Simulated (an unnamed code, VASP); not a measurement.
# NiTe (Imgreite): VASP beside the unnamed code, part 2 of 2

One calculation is typed for both programs; each brings its own data sets and cutoff. How far apart do they land?  The cell comes out of the VASP series on this material, whose earlier steps may have relaxed, scaled or displaced it; both programs get it as it stands.

VASP 6.6.1 and the unnamed code.

So far: Set-up; VASP: relaxation of cell and atoms, PBEsol.

The database entry behind the starting cell differs from later determinations by our own check (cell of a Ni-poor phase), so it need not match the best structure at ambient conditions.

## 3. The unnamed code: relaxation of cell and atoms, PBEsol

Level of this step: the unnamed code beside VASP: Kohn-Sham DFT, plane waves, PBEsol (unnamed code).

The unnamed code runs on its default PAW (the set named soft_2) files.

The same cell, functional, mesh and smearing now go to the unnamed code, which takes its cutoff from its data sets.

File input.yaml:

```yaml
crystal:
  lattice:
    - [3.9711755414, 0.0, 0.0]
    - [-1.9855877707, 3.4391389017, 0.0]
    - [0.0, 0.0, 5.1874739809]
  atoms:
    - { symbol: Te, position: [0.6666666667, 0.3333333333, 0.75] }
    - { symbol: Te, position: [0.3333333333, 0.6666666667, 0.25] }
    - { symbol: Ni, position: [0.0, 0.0, 0.5] }
    - { symbol: Ni, position: [0.0, 0.0, 0.0] }
hamiltonian:
  xc: pbesol
  pseudopotentials: { kind: paw }
magnetization:
  spin_polarized: true
kpoints:
  mp_grid: { grid: [12, 12, 6] }
scf:
  occupations: { method: gaussian, width: 0.05 }
relax:
  f_tol: 0.01
  max_steps: 60
  cell: { stress_tol: 0.05 }
output:
  forces: true
  stress: true
```

Run with:

```console
dft run input.yaml --threads 4 --pin off --max-ram 9216MiB --backend cpu --events-out ev --progress --plain --runs-dir out
```

Numbers of over 12 decimals in the logs are rounded to 6 here.

Log:

```text
Engine: dft, aarch64-unknown-linux-gnu
Pseudopotentials: kind: paw
Pseudopotential: Te, paw, valence charge 16, recommended cutoff 420 eV (normal), Te.paw
Pseudopotential: Ni, paw, valence charge 18, recommended cutoff 420 eV (normal), Ni.paw
Functional definition: PBEsol
  exchange = pbesol_x
  correlation = pbesol_c
Crystal: 4 atoms, lattice volume = 70.848 Å³
Basis set: ecut = 420 eV, 1409 PW (Γ), exchange–correlation on 54×54×72 points (8 copies of the dense FFT grid, shifted against one another)
Bands: 41, of which v1, the nominal top of the filled ones, is band 34 counted from 1 (33 counted from 0)
Symmetry: 24 space group operations
Space group: P63/mmc (ITA 194), of the structure as read, at distance tolerance 4.1e-5 Å
k-points: 76 of 864
Non-local potential: Te, projectors of the file, l = 0: 2, l = 1: 2, l = 2: 2, l = 3: 2
Non-local potential: Ni, projectors of the file, l = 0: 3, l = 1: 2, l = 2: 3, l = 3: 1
PAW form: soft (Blöchl's): semilocal exchange-correlation on the pseudo side does not see the compensation charge
PAW frozen core: Te, regenerated for the run's functional, and the local potential with it (the file was generated under x = pbe(κ = 0.804, μ = 0.219515), c = pbe(β = 0.066725))
PAW frozen core: Ni, regenerated for the run's functional, and the local potential with it (the file was generated under x = pbe(κ = 0.804, μ = 0.219515), c = pbe(β = 0.066725))
PAW one-centre angular grid: Te, 590 points (default); XC on 64 Gauss nodes
PAW one-centre angular grid: Ni, 590 points (default); XC on 64 Gauss nodes
Initial density: superposition of atomic densities (chi_scale 0.1, normalization cell, long waves kept (reshape's long-wave potential 0.00 eV rms))
Initial wavefunctions: pseudopotential atomic-orbital guess
Functional: x = pbesol(κ = 0.804, μ = 0.123457), c = pbesol(β = 0.046)
SCF iter   1: F=—  HF=-25419.753748 eV  |F-HF|=—  |Δ(HF+E_count)|=         —  Δρ=1.16e-1 (↑1.16e-1 ↓1.16e-1)  dr2=3.61e1  dr2_m=0.00e0  M=0.000 μB ∫|m|=0.000 μB  β_m=0.30  ethr=3.10e-3  ⟨swp⟩=6.1  Hψ=11176  notcnv=0  defer=3
preconditioner: auto → Kerker (q_TF=auto, 2.710 Å⁻¹)  [metal: Δε(μ)=0.004 eV  Ē_g=9.527 eV  σ=0.050 eV  W_gap=0.04  n_scr=22 (ndim 8)  ℏωp=25.0 eV  f_vac=0.000  D(μ)=3.17/eV (n_scr^D=22)]
spin=Collinear: Kerker preconditioning applied to the charge; magnetization (m = ρ↑ − ρ↓) channel mixes plain (no charge-response kernel on spin).
SCF iter   2: F=—  HF=-25415.238947 eV  |F-HF|=—  |Δ(HF+E_count)|=    4.51e0  Δρ=2.61e-2 (↑2.61e-2 ↓2.61e-2)  dr2=2.29e0  dr2_m=0.00e0  M=0.000 μB ∫|m|=0.000 μB  β_m=0.30  ethr=3.10e-3  ⟨swp⟩=3.6  Hψ=7193  notcnv=0  defer=183
SCF iter   3: F=—  HF=-25414.580068 eV  |F-HF|=—  |Δ(HF+E_count)|=   6.59e-1  Δρ=1.90e-2 (↑1.90e-2 ↓1.90e-2)  dr2=2.37e0  dr2_m=0.00e0  M=0.000 μB ∫|m|=0.000 μB  β_m=0.47  ethr=3.10e-3  ⟨swp⟩=2.1  Hψ=4741  notcnv=0  defer=171
SCF iter   4: F=—  HF=-25411.077380 eV  |F-HF|=—  |Δ(HF+E_count)|=    3.50e0  Δρ=1.40e-1 (↑6.44e-2 ↓1.40e-1)  dr2=3.71e0  dr2_m=6.63e0  M=3.890 μB ∫|m|=3.890 μB  ethr=3.10e-3  ⟨swp⟩=2.8  Hψ=4674  notcnv=0  defer=168
Mixer restart at iter 4: flushing history
SCF iter   5: F=—  HF=-25413.358899 eV  |F-HF|=—  |Δ(HF+E_count)|=         —  Δρ=7.55e-2 (↑7.55e-2 ↓2.88e-2)  dr2=1.31e0  dr2_m=1.65e0  M=1.321 μB ∫|m|=1.361 μB  β_m=0.47  ethr=3.10e-3  ⟨swp⟩=3.8  Hψ=11147  notcnv=0  defer=85
SCF iter   6: F=—  HF=-25413.721654 eV  |F-HF|=—  |Δ(HF+E_count)|=   3.63e-1  Δρ=6.93e-2 (↑2.97e-2 ↓6.93e-2)  dr2=9.36e-1  dr2_m=1.55e0  M=0.698 μB ∫|m|=0.762 μB  β_m=0.68  ethr=1.92e-3  ⟨swp⟩=2.1  Hψ=9323  notcnv=0  defer=275
SCF iter   7: F=—  HF=-25414.082488 eV  |F-HF|=—  |Δ(HF+E_count)|=   3.61e-1  Δρ=6.01e-2 (↑6.01e-2 ↓1.80e-2)  dr2=2.59e0  dr2_m=3.40e-1  M=0.597 μB ∫|m|=0.651 μB  β_m=0.33  ethr=1.38e-3  ⟨swp⟩=3.0  Hψ=13670  notcnv=0  defer=350
SCF iter   8: F=—  HF=-25413.848158 eV  |F-HF|=—  |Δ(HF+E_count)|=   2.34e-1  Δρ=1.49e-2 (↑6.21e-3 ↓1.49e-2)  dr2=5.01e-2  dr2_m=7.09e-2  M=0.319 μB ∫|m|=0.339 μB  β_m=0.59  ethr=1.38e-3  ⟨swp⟩=2.2  Hψ=10576  notcnv=0  defer=323
SCF iter   9: F=—  HF=-25413.853935 eV  |F-HF|=—  |Δ(HF+E_count)|=   5.78e-3  Δρ=6.71e-3 (↑4.14e-3 ↓6.71e-3)  dr2=6.99e-3  dr2_m=1.89e-2  M=0.240 μB ∫|m|=0.245 μB  β_m=0.72  ethr=7.37e-5  ⟨swp⟩=2.0  Hψ=7372  notcnv=0  defer=327
SCF iter  10: F=—  HF=-25413.857533 eV  |F-HF|=—  |Δ(HF+E_count)|=   3.60e-3  Δρ=1.82e-3 (↑1.82e-3 ↓1.25e-3)  dr2=2.70e-4  dr2_m=1.50e-3  M=0.123 μB ∫|m|=0.123 μB  β_m=0.86  ethr=1.03e-5  ⟨swp⟩=2.0  Hψ=8318  notcnv=0  defer=327
SCF iter  11: F=—  HF=-25413.858280 eV  |F-HF|=—  |Δ(HF+E_count)|=   7.47e-4  Δρ=9.80e-4 (↑9.80e-4 ↓2.64e-4)  dr2=4.88e-4  dr2_m=2.01e-4  M=0.058 μB ∫|m|=0.058 μB  β_m=0.93  ethr=3.97e-7  ⟨swp⟩=2.1  Hψ=9723  notcnv=0  defer=327
SCF iter  12: F=—  HF=-25413.858371 eV  |F-HF|=—  |Δ(HF+E_count)|=   9.09e-5  Δρ=1.82e-4 (↑1.22e-4 ↓1.82e-4)  dr2=9.92e-6  dr2_m=1.36e-5  M=0.019 μB ∫|m|=0.019 μB  β_m=0.97  ethr=3.97e-7  ⟨swp⟩=1.8  Hψ=7689  notcnv=0  defer=327
Mixer restart at iter 12: flushing history
[...]
SCF iter  17: F=—  HF=-25413.858391 eV  |F-HF|=—  |Δ(HF+E_count)|=   5.83e-8  Δρ=9.97e-6 (↑9.97e-6 ↓9.97e-6)  dr2=1.84e-7  dr2_m=0.00e0  M=0.000 μB ∫|m|=0.000 μB  β_m=0.66  ethr=3.53e-10  ⟨swp⟩=2.0  Hψ=5380  notcnv=0  defer=139
SCF iter  18: F=-25413.858391 eV  HF=-25413.858391 eV  |F-HF|=5.35e-10  |Δ(HF+E_count)|=   1.94e-8  Δρ=4.62e-7 (↑4.62e-7 ↓4.62e-7)  dr2=7.86e-10  dr2_m=0.00e0  M=0.000 μB ∫|m|=0.000 μB  ethr=1.47e-10  ⟨swp⟩=2.2  Hψ=6028  notcnv=0
SCF 1 converged in 18 iterations: F = -25413.858391 eV  dr2 = 7.86e-10
  greatest PAW one-centre occupation: 1.001 electrons in one spin orbital (limit 2), on the Ni atom at site 3 (counted from 0), in its partial waves of l = 1
the input gives no starting moments: this run first made a single point of its starting geometry. This run's own SCFs start from that state's density, with no starting moments from it.
Initial density: read from a saved state, or passed on in memory by an earlier SCF of this step, an earlier step, the calling program or the single point that the run made first
Stability of the state it starts from, as read at its close in the collinear treatment: not read negative (Ritz values of 1 − χ₀K, real part plus size of imaginary part, from 0.94 to 1.3, by its mixing steps under the symmetry group of the SCF that read it); nothing settles its magnetic order
iter 1 solved again at ethr=7.51e-8 eV; its pass at ethr=3.10e-3 eV (dr2=5.11e-5 eV) is discarded
SCF iter   1: F=—  HF=-25413.858391 eV  |F-HF|=—  |Δ(HF+E_count)|=         —  Δρ=4.98e-7 (↑4.98e-7 ↓4.98e-7)  dr2=9.56e-10  dr2_m=0.00e0  M=0.000 μB ∫|m|=0.000 μB  β_m=0.30  ethr=7.51e-8  ⟨swp⟩=3.5  Hψ=21319  notcnv=0
eigensolver tolerance schedule: the retry pair's looser diagonalisation over-reported the residual by 53426.63 of it (diagonalisation noise at an unbounded share of the residual, at the tolerance the schedule requests for it); recorded, not acted on — ethr = c·dr2/N_el stays at c = 1.0e-1
preconditioner: auto → Kerker (q_TF=auto, 2.710 Å⁻¹)  [metal: Δε(μ)=0.010 eV  Ē_g=8.174 eV  σ=0.050 eV  W_gap=0.11  n_scr=22 (ndim 8)  ℏωp=25.0 eV  f_vac=0.009  D(μ)=4.83/eV (n_scr^D=52)]
spin=Collinear: Kerker preconditioning applied to the charge; magnetization (m = ρ↑ − ρ↓) channel mixes plain (no charge-response kernel on spin).
SCF iter   2: F=-25413.858391 eV  HF=-25413.858391 eV  |F-HF|=6.18e-11  |Δ(HF+E_count)|=   1.96e-8  Δρ=7.17e-7 (↑7.17e-7 ↓7.17e-7)  dr2=1.25e-9  dr2_m=0.00e0  M=0.000 μB ∫|m|=0.000 μB  ethr=1.41e-12  ⟨swp⟩=4.0  Hψ=11079  notcnv=0
SCF 2 converged in 2 iterations: F = -25413.858391 eV  dr2 = 1.25e-9
relax step   1: F+E_penalty+E_count = -25413.85839091 eV  Δ(F+E_penalty+E_count) = +0.000e0 eV  max|allowed force component| = 9.252e-18 eV/Å  Δτ_max = 0.0000 Å  P = -0.122 GPa  Ω = 70.848 Å³  (2 SCF iters, dr2 threshold 1.00e-7 eV, accepted)
[...]
relax step   2: F+E_penalty+E_count = -25413.85844875 eV  Δ(F+E_penalty+E_count) = -5.784e-5 eV  max|allowed force component| = 1.460e-17 eV/Å  Δτ_max = 0.0000 Å  P = +0.034 GPa  Ω = 70.754 Å³  energy of the carried Pulay correction = +2.826e-5 eV  (6 SCF iters, dr2 threshold 6.24e-8 eV, accepted)
[...]
relax step   3: F+E_penalty+E_count = -25413.85842263 eV  Δ(F+E_penalty+E_count) = +2.613e-5 eV  max|allowed force component| = 1.489e-17 eV/Å  Δτ_max = 0.0000 Å  P = +0.034 GPa  Ω = 70.754 Å³  stress off target by 4.62e-2 GPa  SCF on the basis re-selected at this cell (its energy is not comparable with the rows above)  (6 SCF iters)
basis re-selected at this cell: Δ(F+E_penalty+E_count) = +2.613e-5 eV, ΔP = +0.000 GPa vs the last step (what re-selecting the basis moved, of the pressure what is left beyond the Pulay correction that the steps carried, after the strain that the cell walked since its last selection, with what the two solves' SCF thresholds leave and, on support functions, any second-order correction that the steps lacked; it is no m [...]
SCF converged after 6 iterations
Magnetization: 0.0000 μB (34.0000 up, 34.0000 down)
Absolute magnetization: 0.0000 μB (∫|ρ↑−ρ↓|)
Spin contamination: 0.0000 ħ² per cell (⟨S²⟩ above its minimum at these occupations)
Per-site moments (μB) at R_I (Å): [(0.0, 1.086123), (0.0, 1.086123), (0.0, 1.069244), (0.0, 1.069244)]
Free energy (F): -25413.858423 eV
Harris-Foulkes:  -25413.858423 eV  (|F-HF|=0.00e0)
Internal energy: -25413.852372 eV  (E = F + TS)
E sigma→0 (E₀):  -25413.855397 eV
Entropy (-TS):   -0.006051 eV (-1.513 meV/atom)
Fermi energy:    15.360190 eV
--- Per-component energies (eV) ---
  E_band       = -1009.071934
  E_kinetic    = 936.964001
  E_local      = -10195.206007  (includes V_loc(G=0)·N_el)
  E_nonlocal   = 671.113639
  E_hartree    = 4919.399425
  E_xc         = -417.669834
  E_vxc        = -429.723666  (∫ρ·V_xc dr)
  E_paw        = -12372.396300  (= ΣΔE_a)
  E_vpaw       = -1831.019280  (= ΣTr[D̂ρ^β])
  E_aug_tail   = 0.000603  (compensation charges beyond the density's cutoff)
  E_ewald      = -8957.202107
  E_core_change = 1.144208  (= ΣΔE_core)
  E_smearing   = -0.006051  (= −TS)
  E_closure    = -0.000000  (closes the sum)
  Σ components = -25413.858423   (vs F -25413.858423, Δ=0.00e0)
--- Forces (eV/Å), atoms counted from 1 ---
  atom   1  Te     0.00000000    -0.00000000     0.00000000
  atom   2  Te     0.00000000     0.00000000     0.00000000
  atom   3  Ni     0.00000000     0.00000000    -0.00000000
  atom   4  Ni    -0.00000000     0.00000000     0.00000000
  max |Σ_I F_I| component: 3.47e-18 eV/Å
--- Stress (GPa, compression-positive) ---
        0.046244       0.000000       0.000000
        0.000000       0.046244       0.000000
        0.000000       0.000000       0.009600
  P = ⅓ Tr σ = 0.0340 GPa (0.340 kbar)
--- Relaxed structure (2 steps of the walk, 2 accepted, 1 SCFs on fresh bases) ---
  F+E_penalty+E_count = -25413.85842263 eV   max|allowed force component| = 1.489e-17 eV/Å   (the final SCF, on the basis selected at the relaxed cell)
  cell:  # Å, volume = 70.7536 Å³
    - [3.969788, 0.0, 0.0]
    - [-1.984894, 3.437937, 0.0]
    - [0.0, 0.0, 5.184216]
  atoms:
    - { symbol: Te, position: [0.666667, 0.333333, 0.75] }
    - { symbol: Te, position: [0.333333, 0.666667, 0.25] }
    - { symbol: Ni, position: [0, 0, 0.5] }
    - { symbol: Ni, position: [0, 0, 0.0] }
```

Wall time 14 s (4 threads of Arm Neoverse V1, shared host); peak memory 0.61 GiB.

## 4. Differences

Known differences besides the PAW data sets themselves: both relaxations stop at a tolerance, which leaves soft axes loose, and VASP keeps its plane-wave basis; the data sets hold 68 valence electrons in the unnamed code (default PAW (the set named soft_2) files) and 32 in VASP; the cutoff is 420 eV in the unnamed code and 450 eV in VASP; the unnamed code makes its cores anew for this functional, VASP keeps those of its PBE data sets; the unnamed code adds a Pulay correction to the stress that steers its cell, VASP none. Total energies have different zeros and are not compared.

Both answers:

```
                                         quantity  unnamed  VASP  difference
                                      volume (Å³)   70.75  70.76     +0.00 %
edge a after relaxation, in the typed setting (Å)   3.970  3.969     +0.01 %
edge c after relaxation, in the typed setting (Å)   5.184  5.186     -0.03 %
```

The walks stopped with 0.03 GPa left in the unnamed code and 0.01 GPa in VASP; each walk ends within a tolerance, so the volume difference is uncertain by about these residues over the bulk modulus, most in soft cells.

## 5. VASP: relaxation of cell and atoms, PBE

The relaxed volume is the usual yardstick between codes: its relative difference is about their pressure difference at one cell divided by the bulk modulus. The cell compared in this pair holds 74.78 Å³, against 70.85 Å³ for the pair before.

File INCAR:

```
SYSTEM = NiTe
PREC = Accurate
ENCUT = 450
EDIFF = 1E-06
NELM = 100
ISMEAR = 0
SIGMA = 0.05
LREAL = .FALSE.
ALGO = Normal
GGA = PE
NBANDS = 24
ISPIN = 2
MAGMOM = 0 0 0 0
LASPH = .TRUE.
LMAXMIX = 4
LORBIT = 11
LWAVE = .FALSE.
LCHARG = .FALSE.
KPAR = 8
IBRION = 2
NSW = 50
ISIF = 3
EDIFFG = -0.006
```

File POSCAR:

```
NiTe
1.0
    3.9961807659      0.0000000000      0.0000000000
   -1.9980903830      3.4607940614      0.0000000000
    0.0000000000      0.0000000000      5.4070133487
Te Ni
2 2
Direct
    0.6666666667      0.3333333333      0.7500000000
    0.3333333333      0.6666666667      0.2500000000
    0.0000000000      0.0000000000      0.5000000000
    0.0000000000      0.0000000000      0.0000000000
```

File KPOINTS:

```
Automatic mesh
0
Gamma
12 12 6
0 0 0
```

The projector-augmented-wave data sets are Te and Ni (PBE family, release 64).

Run with:

```console
mpirun -np 8 vasp_std
```

Log:

```text
[banner, memory and clock lines left out]
running    8 mpi-ranks, on    1 nodes
[...]
[... a notice as in an earlier step ...]

 LDA part: xc-table for (Slater+PW92), standard interpolation
 POSCAR, INCAR and KPOINTS ok, starting setup
[...]
entering main loop
       N       E                     dE             d eps       ncg     rms          rms(c)
DAV:   1     0.177051615779E+03    0.17705E+03   -0.12148E+04  7304   0.123E+03
DAV:   2    -0.793462538293E+01   -0.18499E+03   -0.17343E+03  7528   0.270E+02
DAV:   3    -0.186257438846E+02   -0.10691E+02   -0.10333E+02  9456   0.773E+01
DAV:   4    -0.189034550297E+02   -0.27771E+00   -0.27743E+00  8824   0.118E+01
[...]
DAV:  17    -0.179736239221E+02    0.64222E-05   -0.95110E-06 10080   0.350E-02    0.452E-02
DAV:  18    -0.179736184661E+02    0.54559E-05   -0.72144E-06 10208   0.389E-02    0.635E-03
DAV:  19    -0.179736180730E+02    0.39309E-06   -0.78483E-07  3960   0.692E-03
   1 F= -.17973618E+02 E0= -.17971037E+02  d E =-.179736E+02  mag=    -0.0000
[... from here on, the cycles between the ionic steps are left out ...]
   3 F= -.17982467E+02 E0= -.17979692E+02  d E =-.884909E-02  mag=    -0.0000
   4 F= -.17984410E+02 E0= -.17981552E+02  d E =-.194328E-02  mag=     0.0000
   5 F= -.17984883E+02 E0= -.17982047E+02  d E =-.241602E-02  mag=     0.0000
   6 F= -.17984883E+02 E0= -.17982046E+02  d E =-.241552E-02  mag=    -0.0000
   7 F= -.17984757E+02 E0= -.17981909E+02  d E =-.228968E-02  mag=     0.0000
   8 F= -.17984874E+02 E0= -.17982035E+02  d E =-.240706E-02  mag=    -0.0000
   9 F= -.17984880E+02 E0= -.17982042E+02  d E =-.241303E-02  mag=    -0.0000
  10 F= -.17984894E+02 E0= -.17982063E+02  d E =-.134185E-04  mag=     0.0000
  11 F= -.17984857E+02 E0= -.17982038E+02  d E =0.229485E-04  mag=     0.0000
  12 F= -.17984884E+02 E0= -.17982059E+02  d E =-.405496E-05  mag=     0.0000
  13 F= -.17984892E+02 E0= -.17982063E+02  d E =-.114810E-04  mag=    -0.0000
[...]
reached required accuracy - stopping structural energy minimisation
```

From OUTCAR (step 5):

```text
  Total       -0.0151582     -0.0151582     -0.0157870      0.0000000      0.0000000      0.0000000
  in kB       -0.3265886     -0.3265886     -0.3401375      0.0000000      0.0000000      0.0000000
  external PRESSURE =      -0.3311049 kB  Pullay stress =       0.0000000 kB

 POSITION                                       TOTAL-FORCE (eV/Angst)
 -----------------------------------------------------------------------------------
      2.01354      1.16252      3.97107         0.000000     -0.000000      0.000000
     -0.00000      2.32503      1.32369        -0.000000      0.000000      0.000000
     -0.00000      0.00000      2.64738        -0.000000      0.000000      0.000000
      0.00000      0.00000      0.00000        -0.000000      0.000000      0.000000
 -----------------------------------------------------------------------------------
    total drift:                               -0.000000      0.000000     -0.000000

  FREE ENERGIE OF THE ION-ELECTRON SYSTEM (eV)
  ---------------------------------------------------
  free  energy   TOTEN  =       -17.9848916804 eV

  energy  without entropy=      -17.9792351116  energy(sigma->0) =      -17.98206340

[... 3 parts as in an earlier step ...]

[... 2 further parts left out ...]
[key lines of the parts left out:]
E-fermi :   9.3659
```

## 6. The unnamed code: relaxation of cell and atoms, PBE

The same cell, functional, mesh and smearing now go to the unnamed code, which takes its cutoff from its data sets.

input.yaml, the sections that differ from step 3:

```yaml
crystal:
  lattice:
    - [3.9961807659, 0.0, 0.0]
    - [-1.998090383, 3.4607940614, 0.0]
    - [0.0, 0.0, 5.4070133487]
  atoms:
    - { symbol: Te, position: [0.6666666667, 0.3333333333, 0.75] }
    - { symbol: Te, position: [0.3333333333, 0.6666666667, 0.25] }
    - { symbol: Ni, position: [0.0, 0.0, 0.5] }
    - { symbol: Ni, position: [0.0, 0.0, 0.0] }
hamiltonian:
  xc: pbe
  pseudopotentials: { kind: paw }
# magnetization, kpoints, scf, relax, output: as in step 3
```

Run with:

```console
dft run input.yaml --threads 4 --pin off --max-ram 9216MiB --backend cpu --events-out ev --progress --plain --runs-dir out
```

Log:

```text
[...]
Crystal: 4 atoms, lattice volume = 74.779 Å³
Basis set: ecut = 420 eV, 1471 PW (Γ), exchange–correlation on 54×54×80 points (8 copies of the dense FFT grid, shifted against one another)
Bands: 41, of which v1, the nominal top of the filled ones, is band 34 counted from 1 (33 counted from 0)
Symmetry: 24 space group operations
[...]
cell:  # Å, volume = 74.4216 Å³
    - [4.029819, 2.9110507586910034e-11, 0]
    - [-2.014909, 3.489925, 8.263586183213633e-19]
    - [0, 1.2910713555426823e-18, 5.291726]
  atoms:
    - { symbol: Te, position: [0.666667, 0.333333, 0.750000] }
    - { symbol: Te, position: [0.333333, 0.666667, 0.25] }
    - { symbol: Ni, position: [0, 0.0, 0.5] }
    - { symbol: Ni, position: [0, 0, 0] }
[key lines of the parts left out:]
SCF converged after 9 iterations
Magnetization: 0.0000 μB (34.0000 up, 34.0000 down)
Free energy (F): -25640.051520 eV
Fermi energy:    14.486600 eV
P = ⅓ Tr σ = -0.0132 GPa (-0.132 kbar)
```

Elapsed: 21 s, on 4 threads; peak memory 0.62 GiB.

## 7. Differences

Compared:

```
                                         quantity  unnamed  VASP  difference
                                      volume (Å³)   74.42  74.36     +0.08 %
edge a after relaxation, in the typed setting (Å)   4.030  4.027     +0.07 %
edge c after relaxation, in the typed setting (Å)   5.292  5.295     -0.06 %
```

The walks stopped with -0.01 GPa left in the unnamed code and -0.03 GPa in VASP; each walk ends within a tolerance, so the volume difference is uncertain by about these residues over the bulk modulus, most in soft cells.

## 8. What came out

```
difference in edge c after relaxation, in the typed setting (relaxation of cell and atoms, PBEsol) : -0.025 %
difference in volume (relaxation of cell and atoms, PBE)                                           : 0.079 %
```

What this shows: The difference in volume is 0.079 % (relaxation of cell and atoms, PBE), within the 1.2 % picked in this series as the mark of a large difference, as far as the stopping tolerances let one tell. Differences of this kind measure data sets and numerical settings, not the functional's error against experiment.

[Lines on the potential files, build, host, timing and source positions are cut from VASP's logs without a mark.]

[Logs are printed without paths, hosts, clocks, repeated set-up lines and the standing remarks that a program may print on its own settings, such as how far it seeks lower states.]

[Hosts, paths, dates, database ids (printed as entryN), source tags and the programs' standing remarks are cut or masked in the printed files.]
